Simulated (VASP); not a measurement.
# Sr5Al9 (R-3m) in VASP: single point with PBE

Aim: the single point of Sr5Al9 with PBE.

Everything below comes from runs of VASP 6.6.1. Logs are shortened: lines on timing, memory, paths and dates and some standing lists are left out, and cuts for length are marked.

### Step 1. The crystal as given

It takes space group R-3m (No. 166, trigonal). The conventional cell has a = 5.883 Å, b = 5.883 Å, c = 35.633 Å, α = 90.00°, β = 90.00°, γ = 120.00°. Around Al (site symmetry 3m) lie 3 Al at 2.70 Å. Around Al (site symmetry -3m) lie 6 Al at 2.92 Å. Around Al (site symmetry m) lie 6 Al at 2.70 to 3.01 Å. Sr (site symmetry 3m) has 12 Al at 3.39 to 3.45 Å and 4 Sr at 3.55 to 3.60 Å as nearest neighbours. Sr (site symmetry -3m) is surrounded by 12 Al at 3.72 to 3.96 Å and 6 Sr at 3.84 Å. Sr (site symmetry 3m) has 10 Al at 3.31 to 3.45 Å and 1 Sr at 3.55 Å as nearest neighbours.

### Step 2. Single point, PBE

File INCAR:

```
PREC = Accurate
ENCUT = 520
EDIFF = 1E-6
ISMEAR = -1
SIGMA = 0.1
LREAL = False
LASPH = True
NELM = 100
ALGO = Fast
ISIF = 2
LWAVE = False
LCHARG = False
GGA = PE
NBANDS = 52
```

File KPOINTS:

```
Automatic mesh
0
Gamma
  4 4 4
```

File POSCAR:

```
Sr5Al9
1.0
    5.8832931000      0.0000000000      0.0000000000
   -2.9416465500      5.0950812825      0.0000000000
   -2.9416465500      1.6983604275     11.8777083518
Al Sr
9 5
Direct
    0.1240348073      0.8759651927      0.3721044220
    0.8759651927      0.1240348073      0.6278955780
    0.0000000000      0.0000000000      0.0000000000
    0.2362234432      0.7637765568      0.1976052048
    0.2362234432      0.2748416815      0.1976052048
    0.7251583185      0.7637765568      0.1976052048
    0.7637765568      0.2362234432      0.8023947952
    0.2748416815      0.2362234432      0.8023947952
    0.7637765568      0.7251583185      0.8023947952
    0.3164114816      0.6835885184      0.9492344449
    0.6835885184      0.3164114816      0.0507655551
    0.5000000000      0.5000000000      0.5000000000
    0.2167861636      0.7832138364      0.6503584909
    0.7832138364      0.2167861636      0.3496415091
```

Potentials or basis: VASP PAW PBE potentials, release 64 (Al, Sr_sv).

Run with:

```sh
$ cat potpaw_PBE.64/Al/POTCAR potpaw_PBE.64/Sr_sv/POTCAR > POTCAR
$ mpirun -np 1 vasp_std > vasp.out
```

OUTCAR:

```text
PREC = Accurate
   ENCUT = 520
   EDIFF = 1E-6
   ISMEAR = -1
   LREAL = False
   LASPH = True
   NELM = 100
   ISIF = 2
   GGA = PE

 ion  position               nearest neighbor table
   1  0.124  0.876  0.372-   5 2.70   6 2.70   4 2.70  13 3.31  14 3.41  14 3.41  14 3.41  12 3.72
                            12 3.72  12 3.72
   2  0.876  0.124  0.628-   9 2.70   8 2.70   7 2.70  14 3.31  13 3.41  13 3.41  13 3.41  12 3.72
                            12 3.72  12 3.72
   3  0.000  0.000  0.000-   5 2.92   9 2.92   8 2.92   6 2.92   4 2.92   7 2.92  10 3.45  11 3.45
                            10 3.45  11 3.45  11 3.45  10 3.45
   4  0.236  0.764  0.198-   1 2.70   5 2.88   6 2.88   3 2.92   5 3.01   6 3.01  10 3.39  11 3.42
                            11 3.42  14 3.45  14 3.45  12 3.96
   5  0.236  0.275  0.198-   1 2.70   4 2.88   6 2.88   3 2.92   4 3.01   6 3.01  10 3.39  11 3.42
                            11 3.42  14 3.45  14 3.45  12 3.96
   6  0.725  0.764  0.198-   1 2.70   5 2.88   4 2.88   3 2.92   5 3.01   4 3.01  10 3.39  11 3.42
                            11 3.42  14 3.45  14 3.45  12 3.96
   7  0.764  0.236  0.802-   2 2.70   9 2.88   8 2.88   3 2.92   9 3.01   8 3.01  11 3.39  10 3.42
                            10 3.42  13 3.45  13 3.45  12 3.96
   8  0.275  0.236  0.802-   2 2.70   9 2.88   7 2.88   3 2.92   9 3.01   7 3.01  11 3.39  10 3.42
                            10 3.42  13 3.45  13 3.45  12 3.96
   9  0.764  0.725  0.802-   2 2.70   7 2.88   8 2.88   3 2.92   8 3.01   7 3.01  11 3.39  10 3.42
                            10 3.42  13 3.45  13 3.45  12 3.96
  10  0.316  0.684  0.949-   4 3.39   5 3.39   6 3.39   8 3.42   7 3.42   7 3.42   8 3.42   9 3.42
                             9 3.42   3 3.45   3 3.45   3 3.45  13 3.55  11 3.60  11 3.60  11 3.60
  11  0.684  0.316  0.051-   7 3.39   9 3.39   8 3.39   6 3.42   4 3.42   4 3.42   6 3.42   5 3.42
                             5 3.42   3 3.45   3 3.45   3 3.45  14 3.55  10 3.60  10 3.60  10 3.60
  12  0.500  0.500  0.500-   2 3.72   1 3.72   1 3.72   2 3.72   1 3.72   2 3.72  13 3.84  14 3.84
                            13 3.84  14 3.84  13 3.84  14 3.84   4 3.96   7 3.96   5 3.96   9 3.96
  13  0.217  0.783  0.650-   1 3.31   2 3.41   2 3.41   2 3.41   8 3.45   7 3.45   7 3.45   8 3.45
                             9 3.45   9 3.45  10 3.55  12 3.84  12 3.84  12 3.84  14 4.93  14 4.93
  14  0.783  0.217  0.350-   2 3.31   1 3.41   1 3.41   1 3.41   6 3.45   4 3.45   4 3.45   6 3.45
                             5 3.45   5 3.45  11 3.55  12 3.84  12 3.84  12 3.84  13 4.93  13 4.93

  LATTYP: Found a trigonal (rhomboedric) cell.
 ALAT       =    12.3538523650
 COS(alpha) =     0.8866018001

  Lattice vectors:

 A1 = (   0.0000000000,  -3.3967208550,  11.8777083518)
 A2 = (   2.9416465500,   1.6983604275,  11.8777083518)
 A3 = (  -2.9416465500,   1.6983604275,  11.8777083518)

Analysis of symmetry for initial positions (statically):
=====================================================================
 Subroutine PRICEL returns:
 Original cell was already a primitive cell.

 Routine SETGRP: Setting up the symmetry group for a
 trigonal (rhombohedral) supercell.

 Subroutine GETGRP returns: Found 12 space group operations
 (whereof 12 operations were pure point group operations)
 out of a pool of 12 trial point group operations.

The static configuration has the point symmetry D_3d.

Analysis of symmetry for dynamics (positions and initial velocities):
=====================================================================
 Subroutine PRICEL returns:
 Original cell was already a primitive cell.

 Routine SETGRP: Setting up the symmetry group for a
 trigonal (rhombohedral) supercell.

 Subroutine GETGRP returns: Found 12 space group operations
 (whereof 12 operations were pure point group operations)
 out of a pool of 12 trial point group operations.

The dynamic configuration has the point symmetry D_3d.

 Subroutine INISYM returns: Found 12 space group operations
 (whereof 12 operations are pure point group operations),
 and found     1 'primitive' translations

----------------------------------------------------------------------------------------

                                     Primitive cell

  volume of cell :     356.0445

  direct lattice vectors                    reciprocal lattice vectors
     5.883293100  0.000000000  0.000000000     0.169972834  0.098133861  0.028063775
    -2.941646550  5.095081282  0.000000000     0.000000000  0.196267723 -0.028063775
    -2.941646550  1.698360427 11.877708352     0.000000000  0.000000000  0.084191325

  length of vectors
     5.883293100  5.883293100 12.353852365     0.198263951  0.198263951  0.084191325

  position of ions in fractional coordinates (direct lattice)
     0.124034807  0.875965193  0.372104422
     0.875965193  0.124034807  0.627895578
     0.000000000  0.000000000  0.000000000
     0.236223443  0.763776557  0.197605205
     0.236223443  0.274841681  0.197605205
     0.725158319  0.763776557  0.197605205
     0.763776557  0.236223443  0.802394795
     0.274841681  0.236223443  0.802394795
     0.763776557  0.725158319  0.802394795
     0.316411482  0.683588518  0.949234445
     0.683588518  0.316411482  0.050765555
     0.500000000  0.500000000  0.500000000
     0.216786164  0.783213836  0.650358491
     0.783213836  0.216786164  0.349641509

  ion indices of the primitive-cell ions
   primitive index   ion index
                 1           1
                 2           2
                 3           3
                 4           4
                 5           5
                 6           6
                 7           7
                 8           8
                 9           9
                10          10
                11          11
                12          12
                13          13
                14          14

----------------------------------------------------------------------------------------

 KPOINTS: Automatic mesh

Automatic generation of k-mesh.
 Grid dimensions read from file:
 generate k-points for:    4    4    4

 Generating k-lattice:

  Cartesian coordinates                     Fractional coordinates (reciprocal lattice)
     0.042493208  0.024533465  0.007015944     0.250000000 -0.000000000  0.000000000
     0.000000000  0.049066931 -0.007015944     0.000000000  0.250000000  0.000000000
     0.000000000  0.000000000  0.021047831     0.000000000  0.000000000  0.250000000

  Length of vectors
     0.049565988  0.049565988  0.021047831

  Shift w.r.t. Gamma in fractional coordinates (k-lattice)
     0.000000000  0.000000000  0.000000000

 Subroutine IBZKPT returns following result:
 ===========================================

 Found     13 irreducible k-points:

 Following reciprocal coordinates:
            Coordinates               Weight
  0.000000  0.000000  0.000000      1.000000
  0.250000  0.000000 -0.000000      6.000000
  0.500000  0.000000 -0.000000      3.000000
  0.250000  0.250000 -0.000000      6.000000
  0.500000  0.250000  0.000000     12.000000
 -0.250000  0.250000  0.000000      6.000000
  0.500000  0.500000 -0.000000      3.000000
  0.000000  0.000000  0.250000      2.000000
  0.250000  0.000000  0.250000      6.000000
  0.500000  0.000000  0.250000      6.000000
  0.250000  0.500000  0.250000      6.000000
  0.250000 -0.250000  0.250000      6.000000
  0.000000  0.000000  0.500000      1.000000
   k-points           NKPTS =     13   k-points in BZ     NKDIM =     13   number of bands    NBANDS=     52
   number of dos      NEDOS =    301   number of ions     NIONS =     14
   total plane-waves  NPLWV = 221184
   dimension x,y,z NGX =    48 NGY =   48 NGZ =   96
   dimension x,y,z NGXF=    96 NGYF=   96 NGZF=  192
   ions per type =               9   5
   NGX,Y,Z   is equivalent  to a cutoff of  13.56, 13.56, 12.92 a.u.
   NGXF,Y,Z  is equivalent  to a cutoff of  27.13, 27.13, 25.84 a.u.
 SYSTEM =  unknown system
   PREC   = accura    normal or accurate (medium, high low for compatibility)
   ISTART =      0    job   : 0-new  1-cont  2-samecut
   ICHARG =      2    charge: 1-file 2-atom 10-const
   ISPIN  =      1    spin polarized calculation?
   LNONCOLLINEAR =      F non collinear calculations
   LSORBIT =      F    spin-orbit coupling
   LASPH  =      T    aspherical Exc in radial PAW
   ENCUT  =  520.0 eV  38.22 Ry    6.18 a.u.  10.94 10.94 22.97*2*pi/ulx,y,z
   NELM   =    100;   NELMIN=  2; NELMDL= -5     # of ELM steps
   EDIFF  = 0.1E-05   stopping-criterion for ELM
   LREAL  =      F    real-space projection
   EDIFFG = 0.1E-04   stopping-criterion for IOM
   NSW    =      0    number of steps for IOM
   IBRION =     -1    ionic relax: 0-MD 1-quasi-New 2-CG
   NFREE  =      0    steps in history (QN), initial steepest desc. (CG)
   ISIF   =      2    stress and relaxation
   ISYM   =      2    0-nonsym 1-usesym 2-fastsym
   POTIM  = 0.5000    time-step for ionic-motion
   TEBEG  =    0.0;   TEEND  =   0.0 temperature during run
   PSTRESS=    0.0 pullay stress
   NELECT =      77.0000    total number of electrons
   NUPDOWN=      -1.0000    fix difference up-down
   EMIN   =  10.00;   EMAX   =-10.00  energy-range for DOS
   EFERMI =   0.00;   METHOD = LEGACY
   ISMEAR =    -1;   SIGMA  =   0.10  broadening in eV -4-tet -1-fermi 0-gaus
   EFERMI_NEDOS =   21; number of points for ismear=-14 and -15
   IALGO  =     68    algorithm
   IMIX   =      4    mixing-type and parameters
     AMIX     =   0.40;   BMIX     =  1.00
     AMIX_MAG =   1.60;   BMIX_MAG =  1.00
  volume/ion in A,a.u.               =      25.43       171.62
  Fermi-wavevector in a.u.,A,eV,Ry     =   0.982661  1.856960 13.138090  0.965622
  Thomas-Fermi vector in A             =   2.113760
   LORBIT       =      0    0 simple, 1 ext, 2 COOP (PROOUT), +10 PAW based schemes
   GGA     = PE    functional components
   LHFCALC =     F    Hartree Fock is set to
   AEXX    =    0.0000 exact exchange contribution
   IVDW    =     0    specifies the selected vdW correction
   LEPSILON=     F    determine dielectric tensor
   LRPA    =     F    only Hartree local field effects (RPA)
 non-spin polarized calculation
 RMM-DIIS sequential band-by-band and
  energy-cutoff  :      520.00
  volume of cell :      356.04
 maximum number of plane-waves:      9612
 NGX is ok and might be reduce to    48
   NGX = 21   NGY = 21   NGZ = 45

 number of electron      77.0000000 magnetization

 Free energy of the ion-electron system (eV)
  ---------------------------------------------------
  ext. energy  EPLUGINS =         0.00000000
  ---------------------------------------------------
  free energy    TOTEN  =       -45.74748964 eV

  energy without entropy =      -45.56624611  energy(sigma->0) =      -45.65686788

 E-fermi :   4.3706     XC(G=0):  -9.1343

 val. band max:        4.3197041534   @ k =   0.0000   0.0000   0.0000
 cond. band min:       4.4114507175   @ k =   0.5000   0.5000  -0.0000
 fundamental gap:      0.0917465641
 Fermi energy:         4.3706487314

 k-point     1 :       0.0000    0.0000    0.0000
  band No.  band energies     occupation
      1     -31.7989      2.00000
      2     -31.0218      2.00000
      3     -31.0211      2.00000
      4     -30.8415      2.00000
      5     -30.7775      2.00000
      6     -13.8312      2.00000
[... 42 lines left out ...]
     49       6.9424      0.00000
     50       7.3899      0.00000
[... 634 lines left out ...]
     49       7.1833      0.00000
     50       7.1895      0.00000
 [bands above 50 left out]

------------------------ aborting loop because EDIFF is reached ----------------------------------------

  FORCE on cell =-STRESS in cart. coord.  units (eV):
  Direction    XX          YY          ZZ          XY          YZ          ZX
  --------------------------------------------------------------------------------------
  -------------------------------------------------------------------------------------
  Total        0.1033298      0.1033298      0.1041193     -0.0000000      0.0000000     -0.0000000
  in kB        0.4649776      0.4649776      0.4685304     -0.0000000      0.0000000     -0.0000000
  external PRESSURE =       0.4661619 kB  Pullay stress =       0.0000000 kB

 VOLUME and BASIS-vectors are now :
 -----------------------------------------------------------------------------
  energy-cutoff  :      520.00
  volume of cell :      356.04
      direct lattice vectors                 reciprocal lattice vectors
     5.883293100  0.000000000  0.000000000     0.169972834  0.098133861  0.028063775
    -2.941646550  5.095081282  0.000000000     0.000000000  0.196267723 -0.028063775
    -2.941646550  1.698360427 11.877708352     0.000000000  0.000000000  0.084191325

 POSITION                                       TOTAL-FORCE (eV/Angst)
 -----------------------------------------------------------------------------------
     -2.94165      5.09508      4.41975         0.000000     -0.000000     -0.007227
      2.94165      1.69836      7.45796        -0.000000      0.000000      0.007227
      0.00000      0.00000      0.00000         0.000000      0.000000     -0.000000
     -1.43827      4.22711      2.34710        -0.003339      0.001928     -0.002608
      0.00000      1.73595      2.34710         0.000000     -0.003856     -0.002608
      1.43827      4.22711      2.34710         0.003339      0.001928     -0.002608
      1.43827      2.56633      9.53061         0.003339     -0.001928      0.002608
     -1.43827      2.56633      9.53061        -0.003339     -0.001928      0.002608
     -0.00000      5.05750      9.53061        -0.000000      0.003856      0.002608
     -2.94165      5.09508     11.27473         0.000000      0.000000      0.000333
      2.94165      1.69836      0.60298         0.000000     -0.000000     -0.000333
      0.00000      3.39672      5.93885         0.000000     -0.000000     -0.000000
     -2.94165      5.09508      7.72477         0.000000      0.000000     -0.004245
      2.94165      1.69836      4.15294         0.000000      0.000000      0.004245
 -----------------------------------------------------------------------------------
    total drift:                               -0.000000     -0.000000      0.000000

  FREE ENERGIE OF THE ION-ELECTRON SYSTEM (eV)
  ---------------------------------------------------
  free  energy   TOTEN  =       -45.7474896425 eV

  energy  without entropy=      -45.5662461141  energy(sigma->0) =      -45.65686788
```

Run time: 21 min. Hardware: 1 thread of Intel Xeon Platinum 8375C at 2.90GHz (Ice Lake), shared host; peak memory 0.56 GiB.

What came out:

- Free energy: -45.7475 eV
- Pressure: 0.0 GPa
- Largest force: 0.007 eV/Å
- Band gap on the k mesh: none (metal or under the smearing width)

Forces on the atoms (eV/Å):
```
Al   0.000  0.000 -0.007
Al   0.000  0.000  0.007
Al   0.000  0.000  0.000
Al  -0.003  0.002 -0.003
Al   0.000 -0.004 -0.003
Al   0.003  0.002 -0.003
Al   0.003 -0.002  0.003
Al  -0.003 -0.002  0.003
Al   0.000  0.004  0.003
Sr   0.000  0.000  0.000
Sr   0.000  0.000  0.000
Sr   0.000  0.000  0.000
Sr   0.000  0.000 -0.004
Sr   0.000  0.000  0.004
```
